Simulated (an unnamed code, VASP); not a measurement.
# PtSe2 in two plane-wave programs

Wanted: the spread between two codes on one cell, functional and k mesh. The structure shown is the end of the unnamed-code relaxation below.

Method: plane waves, with VASP 6.6.1 beside it; PBE, in the unnamed code.

### Step 1. The structure

The cell holds 3 atoms: 1 Pt and 2 Se. Its edges and angles: a = 3.748 Å, b = 3.748 Å, c = 28.592 Å, α = 90.0°, β = 90.0°, γ = 120.0°. Vacuum lies along c. The height across the vacuum is the one that the program set for its solve, not the one typed.

### Step 2. The unnamed code: relaxation, PBE

The unnamed code runs on its default PAW (the set named soft_2) files.

This run makes the geometry at which the two programs are then compared.

File input.yaml:

```yaml
crystal:
  lattice:
    - [3.69465049, 0.0, 0.0]
    - [-1.84732524, 3.19966118, 0.0]
    - [0.0, 0.0, 18.6005]
  atoms:
    - { symbol: Pt, position: [0.33333333, 0.66666667, 0.5] }
    - { symbol: Se, position: [0.0, 0.0, 0.56440672] }
    - { symbol: Se, position: [0.66666667, 0.33333333, 0.43559328] }
  periodic: [true, true, false]
kpoints:
  mp_grid: { grid: [8, 8, 1] }
scf:
  occupations: { method: fermi_dirac, width: 0.05 }
hamiltonian:
  xc: pbe
  pseudopotentials: { kind: paw }
output:
  forces: true
  stress: true
relax:
  f_tol: 0.02
  max_steps: 50
  cell: {}
```

The run is started by

```console
> dft run input.yaml --threads 4 --pin off --max-ram 8192MiB --backend cpu --events-out ev --progress --plain --runs-dir out
```

Numbers of over 12 decimals in the logs are rounded to 6 here.

Log:

```text
Warning: crystal.periodic: the lattice vector that does not repeat stood 0.000° off the slab's normal, 18.601 Å along it as the deck builds it. The run solves the slab on a vector along the normal, 28.592 Å long, with every atom where it was (on the deck's vector they left 16.20 Å outside them, and the widest stretch free of ions among them is 1.20 Å). A fractional position that the run reports is one of the run's ce [...]
crystal.periodic: the lattice vector that does not repeat stood 0.000° off the slab's normal, 18.601 Å along it as the deck builds it. The run solves the slab on a vector along the normal, 28.592 Å long, with every atom where it was (on the deck's vector they left 16.20 Å outside them, and the widest stretch free of ions among them is 1.20 Å). A fractional position that the run reports is one of the run's cell, which [...]
Engine: dft, x86_64-unknown-linux-gnu
Pseudopotentials: kind: paw
Pseudopotential: Pt, paw, valence charge 18, recommended cutoff 420 eV (normal), Pt.paw
Pseudopotential: Se, paw, valence charge 16, recommended cutoff 420 eV (normal), Se.paw
Functional definition: PBE
  parameter kappa = 0.804
  parameter beta = 0.066725
  exchange = pbe_x(kappa = kappa, mu = beta*pi^2/3)
  correlation = pbe_c(beta = beta)
Crystal: 3 atoms, lattice volume = 338.004 Å³
Basis set: ecut = 420 eV, 6611 PW (Γ), exchange–correlation on 50×50×384 points (8 copies of the dense FFT grid, shifted against one another)
Bands: 30, of which v1, the nominal top of the filled ones, is band 25 counted from 1 (24 counted from 0)
Symmetry: 12 space group operations
Space group: P-3m1 (ITA 164), of the structure as read, at distance tolerance 7.0e-5 Å
k-points: 10 of 64
Non-local potential: Pt, projectors of the file, l = 0: 3, l = 1: 2, l = 2: 2, l = 3: 1
Non-local potential: Se, projectors of the file, l = 0: 2, l = 1: 2, l = 2: 3, l = 3: 1
PAW form: soft (Blöchl's): semilocal exchange-correlation on the pseudo side does not see the compensation charge
PAW one-centre angular grid: Pt, 590 points (default); XC on 64 Gauss nodes
PAW one-centre angular grid: Se, 590 points (default); XC on 64 Gauss nodes
Initial density: superposition of atomic densities (neutral atoms: chi_scale 0, normalization atom), corrected by the library's trained network
Initial wavefunctions: pseudopotential atomic-orbital guess
Functional: x = pbe(κ = 0.804, μ = 0.219515), c = pbe(β = 0.066725)
SCF iter   1: F=—  HF=-23462.107992 eV  |F-HF|=—  |Δ(HF+E_count)|=         —  Δρ=1.46e-3  dr2=6.50e-3  ethr=1.77e-3  ⟨swp⟩=13.0  Hψ=1893  notcnv=0
preconditioner: auto → Resta (q_TF=auto, 1.984 Å⁻¹)  ε∞=1.9  [insulator: Δε(μ)=1.400 eV  Ē_g=9.879 eV  σ=0.050 eV  W_gap=1.00  n_scr=36 (ndim 8)  ℏωp=9.5 eV  f_vac=0.790  D(μ)=0.00/eV (n_scr^D=0)  ε∞_Penn≈1.9  vacuum switching on, ρ_ref=7.1e-3 e/Å³]
[...]
SCF iter   4: F=—  HF=-23462.299537 eV  |F-HF|=—  |Δ(HF+E_count)|=   1.68e-3  Δρ=3.84e-4  dr2=4.08e-4  ethr=3.24e-5  ⟨swp⟩=2.8  Hψ=506  notcnv=0  defer=2
SCF iter   5: F=—  HF=-23462.299579 eV  |F-HF|=—  |Δ(HF+E_count)|=   4.20e-5  Δρ=9.83e-5  dr2=3.42e-5  ethr=8.17e-7  ⟨swp⟩=3.3  Hψ=556  notcnv=0  defer=2
SCF iter   6: F=—  HF=-23462.299693 eV  |F-HF|=—  |Δ(HF+E_count)|=   1.14e-4  Δρ=2.00e-5  dr2=2.03e-6  ethr=6.85e-8  ⟨swp⟩=3.1  Hψ=496  notcnv=0  defer=2
SCF iter   7: F=-23462.299694 eV  HF=-23462.299694 eV  |F-HF|=1.15e-7  |Δ(HF+E_count)|=   9.07e-7  Δρ=6.71e-6  dr2=1.59e-7  ethr=6.00e-10  ⟨swp⟩=7.5  Hψ=1400  notcnv=0
SCF 2 converged in 7 iterations: F = -23462.299694 eV  dr2 = 1.59e-7
relax step   2: F+E_penalty+E_count = -23462.29969391 eV  Δ(F+E_penalty+E_count) = -2.001e-1 eV  max|allowed force component| = 7.758e-1 eV/Å  Δτ_max = 0.1965 Å  P = -1.485 N/m  Ω = 343.359 Å³  energy of the carried Pulay correction = -2.093e-4 eV  fix = [c, alpha, beta]  reactions: c -0.000 N/m  (7 SCF iters, dr2 threshold 3.00e-7 eV, accepted)
[...]
relax step   3: F+E_penalty+E_count = -23462.35935489 eV  Δ(F+E_penalty+E_count) = -5.966e-2 eV  max|allowed force component| = 9.675e-2 eV/Å  Δτ_max = 0.0771 Å  P = -0.245 N/m  Ω = 347.671 Å³  energy of the carried Pulay correction = -3.754e-4 eV  fix = [c, alpha, beta]  reactions: c -0.000 N/m  (7 SCF iters, dr2 threshold 3.00e-7 eV, accepted)
[...]
relax step   4: F+E_penalty+E_count = -23462.36018396 eV  Δ(F+E_penalty+E_count) = -8.291e-4 eV  max|allowed force component| = 4.371e-3 eV/Å  Δτ_max = 0.0097 Å  P = -0.002 N/m  Ω = 347.908 Å³  energy of the carried Pulay correction = -3.845e-4 eV  fix = [c, alpha, beta]  reactions: c -0.000 N/m  (5 SCF iters, dr2 threshold 3.00e-7 eV, accepted)
[...]
relax step   5: F+E_penalty+E_count = -23462.36051818 eV  Δ(F+E_penalty+E_count) = -3.342e-4 eV  max|allowed force component| = 4.211e-3 eV/Å  Δτ_max = 0.0000 Å  P = -0.005 N/m  Ω = 347.908 Å³  fix = [c, alpha, beta]  reactions: c -0.000 N/m  stress off target by 5.10e-3 N/m on what of the cell is left free  SCF on the basis re-selected at this cell (its energy is not comparable with the rows above)  (8 SCF iters)
basis re-selected at this cell: Δ(F+E_penalty+E_count) = -3.342e-4 eV, ΔP = -0.003 N/m vs the last step (what re-selecting the basis moved, of the pressure what is left beyond the Pulay correction that the steps carried, after the strain that the cell walked since its last selection, with what the two solves' SCF thresholds leave and, on support functions, any second-order correction that the steps lacked; it is no measure of the basis error at this ecutwfc). The dense FFT grid was sized anew with the basis: this SCF ran on 27×27×192 points, the steps before it on 25×25×192, so part of this shift can come from that change (see relax.cell in the input reference). [rest of the remark cut]
SCF converged after 8 iterations
Free energy (F): -23462.360518 eV
Harris-Foulkes:  -23462.360518 eV  (|F-HF|=2.41e-9)
Internal energy: -23462.360518 eV  (E = F + TS)
E sigma→0 (E₀):  -23462.360518 eV
Entropy (-TS):   -0.000000 eV (-0.000 meV/atom)
Fermi energy:    -5.012548 eV
--- Per-component energies (eV) ---
  E_band       = -1846.502934
  E_kinetic    = 872.319401
  E_local      = -115048.858389  (includes V_loc(G=0)·N_el)
  E_nonlocal   = -990.865870
  E_hartree    = 56836.017676
  E_xc         = -469.370654
  E_vxc        = -498.061318  (∫ρ·V_xc dr)
  E_paw        = -13277.743665  (= ΣΔE_a)
  E_vpaw       = 146.928766  (= ΣTr[D̂ρ^β])
  E_aug_tail   = -0.001001  (compensation charges beyond the density's cutoff)
  E_ewald      = 48616.141985
  E_smearing   = -0.000000  (= −TS)
  E_closure    = 0.000000  (closes the sum)
  Σ components = -23462.360518   (vs F -23462.360518, Δ=0.00e0)
--- Forces (eV/Å), atoms counted from 1 ---
  atom   1  Pt    -0.00000000    -0.00000000     0.00000000
  atom   2  Se    -0.00000000    -0.00000000     0.00421126
  atom   3  Se     0.00000000     0.00000000    -0.00421126
  max |Σ_I F_I| component: 6.94e-18 eV/Å
--- 2D stress c σ (N/m, compression-positive) ---
       -0.005102      -0.000000      -0.000000
       -0.000000      -0.005102       0.000000
       -0.000000       0.000000      -0.000000
  P = ½ c Tr σ = -0.0051 N/m
--- Relaxed structure (4 steps of the walk, 4 accepted, 1 SCFs on fresh bases) ---
  F+E_penalty+E_count = -23462.36051818 eV   max|allowed force component| = 4.211e-3 eV/Å   (the final SCF, on the basis selected at the relaxed cell)
  cell:  # Å, volume = 347.9076 Å³
    - [3.748387, -2.9287377069968967e-9, 0]
    - [-1.874194, 3.246199, 0]
    - [0, 0, 28.59198878144]
  atoms:
    - { symbol: Pt, position: [0.333333, 0.666667, 0.325275] }
    - { symbol: Se, position: [1.268474513195794e-18, -4.642938958827583e-19, 0.371010] }
    - { symbol: Se, position: [0.666667, 0.333333, 0.279539] }
```

Elapsed: 6.1 s, on 4 threads of Intel Xeon Platinum 8559C (Emerald Rapids), shared host; peak memory 0.75 GiB.

### Step 3. VASP: single point, PBE

The same cell, functional, mesh and smearing now go to VASP, with its own data sets.

Lines of VASP's logs that name or quote its potential files are left out.

File INCAR:

```
SYSTEM = PtSe2
PREC = Accurate
ENCUT = 400
EDIFF = 1E-06
NELM = 120
ISMEAR = -1
SIGMA = 0.05
LREAL = .FALSE.
ALGO = Normal
GGA = PE
NBANDS = 17
LASPH = .TRUE.
LORBIT = 11
LWAVE = .FALSE.
LCHARG = .FALSE.
ISIF = 2
LDIPOL = .TRUE.
IDIPOL = 3
DIPOL = 0.5 0.5 0.325
LVHAR = .TRUE.
GGA_COMPAT = .FALSE.
EFERMI = MIDGAP
NELMDL = -8
KPAR = 2
```

File POSCAR:

```
PtSe2
1.0
    3.7483871991     -0.0000000029      0.0000000000
   -1.8741935970      3.2461985391      0.0000000000
    0.0000000000      0.0000000000     28.5919887814
Pt Se
1 2
Direct
    0.3333333333      0.6666666667      0.3252746799
    1.0000000000      0.0000000000      0.3710101989
    0.6666666666      0.3333333334      0.2795391608
```

File KPOINTS:

```
Automatic mesh
0
Gamma
8 8 1
0 0 0
```

Potentials, in the order of the species: Pt and Se (PBE family, release 64).

The run is started by

```console
> mpirun -np 2 vasp_std
```

Log:

```text
[banner, memory and clock lines left out]
running    2 mpi-ranks, on    1 nodes
 distrk:  each k-point on    1 cores,    2 groups
 distr:  one band on    1 cores,    1 groups

 POSCAR found type information on POSCAR PtSe
 POSCAR found :  2 types and       3 ions
 LDA part: xc-table for (Slater+PW92), standard interpolation
 POSCAR, INCAR and KPOINTS ok, starting setup
 FFT: planning ... GRIDC
 FFT: planning ... GRID_SOFT
 FFT: planning ... GRID
 WAVECAR not read
 entering main loop
       N       E                     dE             d eps       ncg     rms          rms(c)
DAV:   1     0.161930888637E+03    0.16193E+03   -0.60585E+03   340   0.739E+02
DAV:   2     0.336267157715E+01   -0.15857E+03   -0.15170E+03   572   0.151E+02
DAV:   3    -0.148410657428E+02   -0.18204E+02   -0.18118E+02   434   0.649E+01
DAV:   4    -0.151435373926E+02   -0.30247E+00   -0.30200E+00   426   0.987E+00
DAV:   5    -0.151489117690E+02   -0.53744E-02   -0.53728E-02   477   0.121E+00
DAV:   6    -0.151490578495E+02   -0.14608E-03   -0.14603E-03   477   0.190E-01
DAV:   7    -0.151490638781E+02   -0.60286E-05   -0.60281E-05   501   0.334E-02
DAV:   8    -0.151490641130E+02   -0.23492E-06   -0.23492E-06   413   0.490E-03    0.119E+01
DAV:   9    -0.145161963851E+02    0.63287E+00   -0.49815E+00   389   0.200E+01    0.675E+00
DAV:  10    -0.143495109775E+02    0.16669E+00   -0.14458E+00   370   0.115E+01    0.310E+00
DAV:  11    -0.142999950533E+02    0.49516E-01   -0.10714E-01   422   0.316E+00    0.710E-01
DAV:  12    -0.142964181349E+02    0.35769E-02   -0.26586E-02   465   0.134E+00    0.204E-01
DAV:  13    -0.142965561114E+02   -0.13798E-03   -0.13600E-03   405   0.246E-01    0.183E-01
DAV:  14    -0.142968143276E+02   -0.25822E-03   -0.29613E-04   433   0.154E-01    0.147E-01
[...]
DAV:  19    -0.142967537950E+02   -0.26295E-04   -0.50952E-05   383   0.329E-02    0.261E-02
DAV:  20    -0.142967696026E+02   -0.15808E-04   -0.12245E-06   360   0.513E-03    0.243E-02
DAV:  21    -0.142967810675E+02   -0.11465E-04   -0.13021E-05   389   0.172E-02    0.327E-03
DAV:  22    -0.142967859139E+02   -0.48464E-05   -0.27028E-07   340   0.284E-03    0.130E-03
DAV:  23    -0.142967914862E+02   -0.55723E-05   -0.23932E-07   333   0.192E-03    0.182E-03
DAV:  24    -0.142967948149E+02   -0.33287E-05   -0.85547E-08   345   0.992E-04    0.874E-04
DAV:  25    -0.142967963106E+02   -0.14958E-05   -0.12219E-07   354   0.152E-03    0.146E-03
DAV:  26    -0.142967971362E+02   -0.82556E-06   -0.40924E-08   355   0.916E-04
   1 F= -.14296797E+02 E0= -.14296797E+02  d E =-.350788E-06
```

Parts of OUTCAR (step 3):

```text
ion  position               nearest neighbor table
   1  0.333  0.667  0.325-   2 2.53   2 2.53   2 2.53   3 2.53   3 2.53   3 2.53
   2  0.000  0.000  0.371-   1 2.53   1 2.53   1 2.53
   3  0.667  0.333  0.280-   1 2.53   1 2.53   1 2.53

  LATTYP: Found a hexagonal cell.
 ALAT       =     3.7483871991
 C/A-ratio  =     7.6278109125

 Subroutine GETGRP returns: Found 12 space group operations
 (whereof  6 operations were pure point group operations)

The static configuration has the point symmetry C_3v.
 The point group associated with its full space group is D_3d.

 Found     10 irreducible k-points:

   k-points           NKPTS =     10   k-points in BZ     NKDIM =     10   number of bands    NBANDS=     17

   dimension x,y,z NGX =    24 NGY =   24 NGZ =  192
   dimension x,y,z NGXF=    48 NGYF=   48 NGZF=  384

   ENCUT  =  400.0 eV  29.40 Ry    5.42 a.u.   6.11  6.11 46.63*2*pi/ulx,y,z

   NELECT =      22.0000    total number of electrons

 k-points in reciprocal lattice and weights: Automatic mesh
   0.00000000  0.00000000  0.00000000       0.016
   0.12500000 -0.00000000  0.00000000       0.094
   0.25000000 -0.00000000  0.00000000       0.094
   0.37500000 -0.00000000  0.00000000       0.094
   0.50000000 -0.00000000  0.00000000       0.047
   0.12500000  0.12500000  0.00000000       0.094
   0.25000000  0.12500000  0.00000000       0.188
   0.37500000  0.12500000  0.00000000       0.188
   0.25000000  0.25000000  0.00000000       0.094
   0.37500000  0.25000000  0.00000000       0.094

 dipolmoment           0.000000      0.000000      0.000006 electrons x Angstroem

 average (electrostatic) potential at core
       1 -77.8478       2 -61.8270       3 -61.8270

 E-fermi :  -3.0780

 k-point     1 :       0.0000    0.0000    0.0000
  band No.  band energies     occupation
    ...
      7      -6.5584      2.00000
      8      -4.9736      2.00000
      9      -4.3391      2.00000
     10      -3.7910      2.00000
     11      -3.7910      2.00000
     12      -0.8397      0.00000
     13      -0.8397      0.00000
     14       0.7352      0.00000
     15       1.4817      0.00000
     16       1.8122      0.00000
    ...

 k-point     2 :       0.1250   -0.0000    0.0000
  band No.  band energies     occupation
    ...
      7      -6.6687      2.00000
      8      -5.4661      2.00000
      9      -4.0791      2.00000
     10      -3.8749      2.00000
     11      -3.8078      2.00000
     12      -1.7405      0.00000
     13      -1.0518      0.00000
     14       1.2667      0.00000
     15       1.7365      0.00000
     16       2.1764      0.00000
    ...

 k-point     3 :       0.2500   -0.0000    0.0000
  band No.  band energies     occupation
    ...
      7      -6.7830      2.00000
      8      -5.9433      2.00000
      9      -4.3542      2.00000
     10      -4.1455      2.00000
     11      -3.9709      2.00000
     12      -2.3949      0.00000
     13      -1.2330      0.00000
     14       1.7268      0.00000
     15       2.1939      0.00000
     16       2.4149      0.00000
    ...

  Total       -0.0376315     -0.0376315     -0.0192778     -0.0000000      0.0000000      0.0000000
  in kB       -0.1732998     -0.1732998     -0.0887780     -0.0000000      0.0000000      0.0000000
  external PRESSURE =      -0.1451259 kB  Pullay stress =       0.0000000 kB

  energy-cutoff  :      400.00
  volume of cell :      347.91
      direct lattice vectors                 reciprocal lattice vectors
     3.748387199 -0.000000003  0.000000000     0.266781404  0.154026315  0.000000000
    -1.874193597  3.246198539  0.000000000     0.000000000  0.308052631  0.000000000
     0.000000000  0.000000000 28.591988781     0.000000000  0.000000000  0.034974832

 POSITION                                       TOTAL-FORCE (eV/Angst)
 -----------------------------------------------------------------------------------
      0.00000      2.16413      9.30025        -0.000000      0.000000     -0.000000
      0.00000      0.00000     10.60792         0.000000     -0.000000      0.003019
      1.87419      1.08207      7.99258        -0.000000     -0.000000     -0.003019
 -----------------------------------------------------------------------------------
    total drift:                                0.000000     -0.000000      0.000058

  FREE ENERGIE OF THE ION-ELECTRON SYSTEM (eV)
  ---------------------------------------------------
  free  energy   TOTEN  =       -14.2967971362 eV

  energy  without entropy=      -14.2967967854  energy(sigma->0) =      -14.29679696

 vacuum level on the upper side and lower side of the slab         1.941         1.941

 total charge
# of ion       s       p       d       tot
------------------------------------------
    1        0.670   0.681   7.984   9.335
    2        1.477   2.240   0.055   3.772
    3        1.477   2.240   0.055   3.772
--------------------------------------------------
tot          3.624   5.162   8.094  16.880

[... 3 further parts left out ...]
```

### Step 4. Side by side

Known differences besides the potentials themselves: the unnamed code cuts the interaction across the vacuum, VASP repeats the sheet with a dipole correction (LDIPOL); the data sets hold 50 valence electrons in the unnamed code (on its default PAW (the set named soft_2) files) and 22 in VASP; the cutoff is 420 eV in the unnamed code and 400 eV in VASP. Total energies have different zeros and are not compared.

Both answers:

| quantity | unnamed code | VASP | difference |
| --- | --- | --- | --- |
| gap on the k mesh (eV) | 1.408 | 1.396 | +0.012 |

A gap on the mesh is an upper bound, since the band edges may lie between its points; neither run holds spin-orbit coupling, which can move the band edges of a compound of Pt. Where the cell holds vacuum, a pressure given here is an average over it and none of the material.

### Step 5. Results

| Quantity | Value |
| --- | --- |
| difference in gap on the k mesh (single point, PBE) | 0.012 eV |

**Reading.** The difference in gap on the k mesh is 0.012 eV (single point, PBE), within the 0.08 eV picked in this series as the mark of a large difference. The data sets hold unlike numbers of valence electrons (50 in the unnamed code and 22 in VASP), so part of the differences may come from the potentials. How closely two codes agree says nothing of how well the functional describes the real material.

[Lines on the potential files, build, host, timing and source positions are cut from VASP's logs without a mark.]

[Logs are printed without paths, hosts, clocks, repeated set-up lines and the standing remarks that a program may print on its own settings, such as how far it seeks lower states.]

[Hosts, paths, dates, database ids (printed as entryN), source tags and the programs' standing remarks are cut or masked in the printed files.]

[VASP runs that did not converge can be left out without a line of their own.]
